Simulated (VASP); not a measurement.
# RbAsO3 (Pm-3m) in VASP: notebook

The runs below take RbAsO3 through single point, with PBEsol.

All numbers are computed with VASP 6.6.1; they aren't measurements. Logs are shortened: lines on timing, memory, paths and dates and some standing lists are left out, and cuts for length are marked.

### Step 1. The cell of the first run

It takes space group Pm-3m (No. 221, cubic). The conventional cell has a = 3.870 Å, b = 3.870 Å, c = 3.870 Å, α = 90.00°, β = 90.00°, γ = 90.00°. Within 3.6 Å of Rb (site symmetry m-3m) lie 12 O at 2.74 Å and 8 As at 3.35 Å. Within 2.6 Å of As (site symmetry m-3m) lie 6 O at 1.93 Å. O (site symmetry 4/mmm) has 2 As at 1.93 Å within 2.6 Å.

### Step 2. Single point, PBEsol

INCAR reads:

```
PREC = Accurate
ENCUT = 700
EDIFF = 1E-6
ISMEAR = -1
SIGMA = 0.05
LREAL = False
LASPH = True
NELM = 120
ALGO = Normal
ISIF = 2
LWAVE = False
LCHARG = False
GGA = PS
NBANDS = 29
GGA_COMPAT = False
```

KPOINTS reads:

```
Automatic mesh
0
Gamma
  6 6 6
```

POSCAR reads:

```
RbAsO3
1.0
    3.8699692110      0.0000000000      0.0000000000
    0.0000000000      3.8699692110      0.0000000000
    0.0000000000      0.0000000000      3.8699692110
Rb As O
1 1 3
Direct
    0.0000000000      0.0000000000      0.0000000000
    0.5000000000      0.5000000000      0.5000000000
    0.5000000000      0.5000000000      0.0000000000
    0.5000000000      0.0000000000      0.5000000000
    0.0000000000      0.5000000000      0.5000000000
```

Potentials or basis: VASP PAW PBE potentials, release 64 (Rb_sv, As_d, O).

Run with:

```sh
$ cat potpaw_PBE.64/Rb_sv/POTCAR potpaw_PBE.64/As_d/POTCAR potpaw_PBE.64/O/POTCAR > POTCAR
$ mpirun -np 1 vasp_std > vasp.out
```

OUTCAR:

```text
PREC = Accurate
   ENCUT = 700
   EDIFF = 1E-6
   ISMEAR = -1
   LREAL = False
   LASPH = True
   NELM = 120
   ISIF = 2
   GGA = PS

 ion  position               nearest neighbor table
   1  0.000  0.000  0.000-   3 2.74   4 2.74   5 2.74   4 2.74   5 2.74   3 2.74   5 2.74   5 2.74
                             3 2.74   4 2.74   4 2.74   3 2.74   2 3.35   2 3.35   2 3.35   2 3.35
   2  0.500  0.500  0.500-   3 1.93   4 1.93   5 1.93   3 1.93   4 1.93   5 1.93   1 3.35   1 3.35
                             1 3.35   1 3.35   1 3.35   1 3.35   1 3.35   1 3.35
   3  0.500  0.500  0.000-   2 1.93   2 1.93   1 2.74   1 2.74   1 2.74   1 2.74
   4  0.500  0.000  0.500-   2 1.93   2 1.93   1 2.74   1 2.74   1 2.74   1 2.74
   5  0.000  0.500  0.500-   2 1.93   2 1.93   1 2.74   1 2.74   1 2.74   1 2.74

  LATTYP: Found a simple cubic cell.
 ALAT       =     3.8699692110

  Lattice vectors:

 A1 = (   3.8699692110,   0.0000000000,   0.0000000000)
 A2 = (   0.0000000000,   3.8699692110,   0.0000000000)
 A3 = (   0.0000000000,   0.0000000000,   3.8699692110)

Analysis of symmetry for initial positions (statically):
=====================================================================
 Subroutine PRICEL returns:
 Original cell was already a primitive cell.

 Routine SETGRP: Setting up the symmetry group for a
 simple cubic supercell.

 Subroutine GETGRP returns: Found 48 space group operations
 (whereof 48 operations were pure point group operations)
 out of a pool of 48 trial point group operations.

The static configuration has the point symmetry O_h .

Analysis of symmetry for dynamics (positions and initial velocities):
=====================================================================
 Subroutine PRICEL returns:
 Original cell was already a primitive cell.

 Routine SETGRP: Setting up the symmetry group for a
 simple cubic supercell.

 Subroutine GETGRP returns: Found 48 space group operations
 (whereof 48 operations were pure point group operations)
 out of a pool of 48 trial point group operations.

The dynamic configuration has the point symmetry O_h .

 Subroutine INISYM returns: Found 48 space group operations
 (whereof 48 operations are pure point group operations),
 and found     1 'primitive' translations

----------------------------------------------------------------------------------------

                                     Primitive cell

  volume of cell :      57.9592
[... 90 lines left out ...]
   EDIFF  = 0.1E-05   stopping-criterion for ELM
   LREAL  =      F    real-space projection
   EDIFFG = 0.1E-04   stopping-criterion for IOM
   NSW    =      0    number of steps for IOM
   IBRION =     -1    ionic relax: 0-MD 1-quasi-New 2-CG
   NFREE  =      0    steps in history (QN), initial steepest desc. (CG)
   ISIF   =      2    stress and relaxation
   ISYM   =      2    0-nonsym 1-usesym 2-fastsym
   POTIM  = 0.5000    time-step for ionic-motion
   TEBEG  =    0.0;   TEEND  =   0.0 temperature during run
   PSTRESS=    0.0 pullay stress
   NELECT =      42.0000    total number of electrons
   NUPDOWN=      -1.0000    fix difference up-down
   EMIN   =  10.00;   EMAX   =-10.00  energy-range for DOS
   EFERMI =   0.00;   METHOD = LEGACY
   ISMEAR =    -1;   SIGMA  =   0.05  broadening in eV -4-tet -1-fermi 0-gaus
   EFERMI_NEDOS =   21; number of points for ismear=-14 and -15
   IALGO  =     38    algorithm
   IMIX   =      4    mixing-type and parameters
     AMIX     =   0.40;   BMIX     =  1.00
     AMIX_MAG =   1.60;   BMIX_MAG =  1.00
  volume/ion in A,a.u.               =      11.59        78.23
  Fermi-wavevector in a.u.,A,eV,Ry     =   1.470451  2.778749 29.418854  2.162225
  Thomas-Fermi vector in A             =   2.585706
   LORBIT       =      0    0 simple, 1 ext, 2 COOP (PROOUT), +10 PAW based schemes
   GGA     = PS    functional components
   LHFCALC =     F    Hartree Fock is set to
   AEXX    =    0.0000 exact exchange contribution
   IVDW    =     0    specifies the selected vdW correction
   LEPSILON=     F    determine dielectric tensor
   LRPA    =     F    only Hartree local field effects (RPA)
 non-spin polarized calculation
  energy-cutoff  :      700.00
  volume of cell :       57.96
 maximum number of plane-waves:      2469
 NGX is ok and might be reduce to    36
   NGX = 17   NGY = 17   NGZ = 17

 number of electron      42.0000008 magnetization

 Free energy of the ion-electron system (eV)
  ---------------------------------------------------
  ext. energy  EPLUGINS =         0.00000000
  ---------------------------------------------------
  free energy    TOTEN  =       -27.19435513 eV

  energy without entropy =      -27.18030802  energy(sigma->0) =      -27.18733157

 E-fermi :   2.2057     XC(G=0): -11.7825

 val. band max:        2.1894126173   @ k =   0.5000   0.3333   0.3333
 cond. band min:       2.3282033315   @ k =   0.5000   0.5000   0.0000
 fundamental gap:      0.1387907141
 Fermi energy:         2.2057045771

 k-point     1 :       0.0000    0.0000    0.0000
  band No.  band energies     occupation
      1     -34.4640      2.00000
      2     -34.4640      2.00000
      3     -34.4142      2.00000
      4     -34.4142      2.00000
      5     -34.4142      2.00000
      6     -20.8982      2.00000
[... 629 lines left out ...]
     28      13.9758      0.00000
     29      15.7324      0.00000

------------------------ aborting loop because EDIFF is reached ----------------------------------------

  FORCE on cell =-STRESS in cart. coord.  units (eV):
  Direction    XX          YY          ZZ          XY          YZ          ZX
  --------------------------------------------------------------------------------------
  -------------------------------------------------------------------------------------
  Total        0.0410330      0.0410330      0.0410330      0.0000000      0.0000000     -0.0000000
  in kB        1.1342815      1.1342815      1.1342815      0.0000000      0.0000000     -0.0000000
  external PRESSURE =       1.1342815 kB  Pullay stress =       0.0000000 kB

 VOLUME and BASIS-vectors are now :
 -----------------------------------------------------------------------------
  energy-cutoff  :      700.00
  volume of cell :       57.96
      direct lattice vectors                 reciprocal lattice vectors
     3.869969211  0.000000000  0.000000000     0.258399989  0.000000000  0.000000000
     0.000000000  3.869969211  0.000000000     0.000000000  0.258399989  0.000000000
     0.000000000  0.000000000  3.869969211     0.000000000  0.000000000  0.258399989

 POSITION                                       TOTAL-FORCE (eV/Angst)
 -----------------------------------------------------------------------------------
      0.00000      0.00000      0.00000         0.000000      0.000000      0.000000
      1.93498      1.93498      1.93498         0.000000      0.000000      0.000000
      1.93498      1.93498      0.00000         0.000000      0.000000      0.000000
      1.93498      0.00000      1.93498         0.000000      0.000000      0.000000
      0.00000      1.93498      1.93498         0.000000      0.000000      0.000000
 -----------------------------------------------------------------------------------
    total drift:                                0.000000      0.000000      0.000000

  FREE ENERGIE OF THE ION-ELECTRON SYSTEM (eV)
  ---------------------------------------------------
  free  energy   TOTEN  =       -27.1943551300 eV

  energy  without entropy=      -27.1803080183  energy(sigma->0) =      -27.18733157
```

stdout:

```text
POSCAR found type information on POSCAR RbAsO
 POSCAR found :  3 types and       5 ions
 scaLAPACK will be used
 -----------------------------------------------------------------------------
|                                                                             |
|                                                                             |
|     You enforced a specific xc type in the INCAR file but a different       |
|     I HOPE YOU KNOW WHAT YOU ARE DOING!                                     |
|                                                                             |
 -----------------------------------------------------------------------------

 LDA part: xc-table for (Slater+PW92), standard interpolation
 POSCAR, INCAR and KPOINTS ok, starting setup
 FFT: planning ... GRIDC
 FFT: planning ... GRID_SOFT
 FFT: planning ... GRID
 WAVECAR not read
 entering main loop
```

It took 22 s on 1 thread of Intel Xeon Platinum 8559C (Emerald Rapids), shared host; peak memory 0.23 GiB.

What came out:

```
Free energy            : -27.1944 eV
Pressure               : 0.1 GPa
Band gap on the k mesh : zero (bands 21 and 22 overlap by 0.54 eV)
```

Caveat: the PAW data sets were made with another functional, which shifts forces and pressure a little.

### Step 3. Single point, PBEsol

This run uses another cell than the first one, of 9.48 Å³/atom.

INCAR reads:

```
SYSTEM = RbAsO3
PREC = Accurate
ENCUT = 700
EDIFF = 1E-6
ISMEAR = -1
SIGMA = 0.05
LREAL = .False.
LASPH = .True.
NELM = 120
ALGO = Normal
ISIF = 2
LWAVE = .False.
LCHARG = .False.
GGA = PS
NBANDS = 29
GGA_COMPAT = .False.
```

KPOINTS reads:

```
Automatic mesh
0
Gamma
  6 6 6
  0 0 0
```

Changes to POSCAR since step 2:

```diff
@@ -2,5 +2,5 @@
 1.0
-    3.8699692110      0.0000000000      0.0000000000
-    0.0000000000      3.8699692110      0.0000000000
-    0.0000000000      0.0000000000      3.8699692110
+    3.6187851569      0.0000000000      0.0000000000
+    0.0000000000      3.6187851569      0.0000000000
+    0.0000000000      0.0000000000      3.6187851569
 Rb As O
```

Potentials or basis: VASP PAW PBE potentials, release 64 (Rb_sv, As_d, O).

Run with:

```sh
$ cat potpaw_PBE.64/Rb_sv/POTCAR potpaw_PBE.64/As_d/POTCAR potpaw_PBE.64/O/POTCAR > POTCAR
$ mpirun -np 1 vasp_std > vasp.out
```

Wall time 30 s (1 thread of AMD EPYC 7R13 (Zen 3), shared host); peak memory 0.17 GiB.

It converged, with:

```yaml
Free_energy: -26.0688 eV
Pressure: 40.2 GPa
Band_gap_on_the_k_mesh: zero (bands 21 and 22 overlap by 0.30 eV)
```

Levels at points of the mesh, in eV from the Fermi level:
| k point | band 19 | band 20 | band 21 | band 22 | band 23 | band 24 |
| --- | --- | --- | --- | --- | --- | --- |
| (0.00, 0.00, 0.00) | -1.59 | -0.32 | -0.32 | -0.32 | 8.06 | 8.06 |
| (0.50, 0.00, 0.00) | -1.72 | -1.40 | -1.40 | 3.59 | 9.07 | 10.56 |
| (0.50, 0.50, 0.00) | -1.15 | -1.15 | -0.10 | 6.52 | 7.58 | 7.58 |
| (0.50, 0.50, 0.50) | -0.02 | -0.02 | -0.02 | 5.78 | 5.78 | 5.78 |

Caveat: the cell stands under pressure; the PAW data sets were made with another functional, which shifts forces and pressure a little.

### Step 4. Single point, PBEsol

This run uses another cell than the first one, of 9.82 Å³/atom.

INCAR reads:

```
SYSTEM = RbAsO3
ALGO = Normal
EDIFF = 1E-6
ENCUT = 700
GGA = PS
GGA_COMPAT = .False.
ISIF = 2
ISMEAR = -1
LASPH = .True.
LCHARG = .True.
LELF = .True.
LREAL = .False.
LVHAR = .True.
LWAVE = .False.
NBANDS = 29
NELM = 120
PREC = Accurate
SIGMA = 0.05
```

KPOINTS reads:

```
k-points
0
Gamma
  6 6 6
  0 0 0
```

Changes to POSCAR since step 3:

```diff
@@ -2,5 +2,5 @@
 1.0
-    3.6187851569      0.0000000000      0.0000000000
-    0.0000000000      3.6187851569      0.0000000000
-    0.0000000000      0.0000000000      3.6187851569
+    3.6614064464      0.0000000000      0.0000000000
+    0.0000000000      3.6614064464      0.0000000000
+    0.0000000000      0.0000000000      3.6614064464
 Rb As O
```

Run with:

```sh
$ cat potpaw_PBE.64/Rb_sv/POTCAR potpaw_PBE.64/As_d/POTCAR potpaw_PBE.64/O/POTCAR > POTCAR
$ mpirun -np 1 vasp_std > vasp.out
```

Run time: 17 s. Hardware: 1 thread of Intel Xeon 6975P-C (Granite Rapids), shared host; peak memory 0.19 GiB.

The run converged. Its results:

```yaml
Free_energy: -26.4444 eV
Pressure: 30.3 GPa
Band_gap_on_the_k_mesh: zero (bands 21 and 22 overlap by 0.35 eV)
```

Levels at points of the mesh, in eV from the Fermi level:
```
           k point  band 17  band 18  band 19  band 20  band 21  band 22  band 23  band 24  band 25  band 26
(0.00, 0.00, 0.00)    -1.48    -1.48    -1.48    -0.34    -0.34    -0.34     8.10     8.10     9.84     9.84
(0.50, 0.00, 0.00)    -2.30    -1.61    -1.61    -1.37    -1.37     3.21     8.66    10.48    11.27    11.97
(0.50, 0.50, 0.00)    -2.64    -2.64    -1.16    -1.16    -0.06     6.05     7.23     7.23    11.24    11.85
(0.50, 0.50, 0.50)    -1.43    -1.43     0.01     0.01     0.01     5.50     5.50     5.50     8.80    12.36
```

Caveat: the cell stands under pressure; the PAW data sets were made with another functional, which shifts forces and pressure a little.

### Step 5. The runs side by side

| cell | gap on the mesh (eV) | pressure (GPa) |
| --- | --- | --- |
| a = 3.870 Å, 5 atoms | none | 0.1 |
| a = 3.619 Å, 5 atoms | none | 40.2 |
| a = 3.661 Å, 5 atoms | none | 30.3 |

Alike in all rows: task single point; level PBEsol; potentials or basis VASP PAW PBE potentials, release 64 (Rb_sv, As_d, O); no spin polarisation; k mesh 6 × 6 × 6; cutoff (eV) 700; smearing fermi-dirac 0.05 eV.

Caveats: the PAW data sets were made with another functional, which shifts forces and pressure a little; the cell stands under pressure (at least some runs).

Absolute energies hang on the potentials; compare differences alone.

The gap in the log of VASP goes by the Fermi energy; the results here count the filled bands.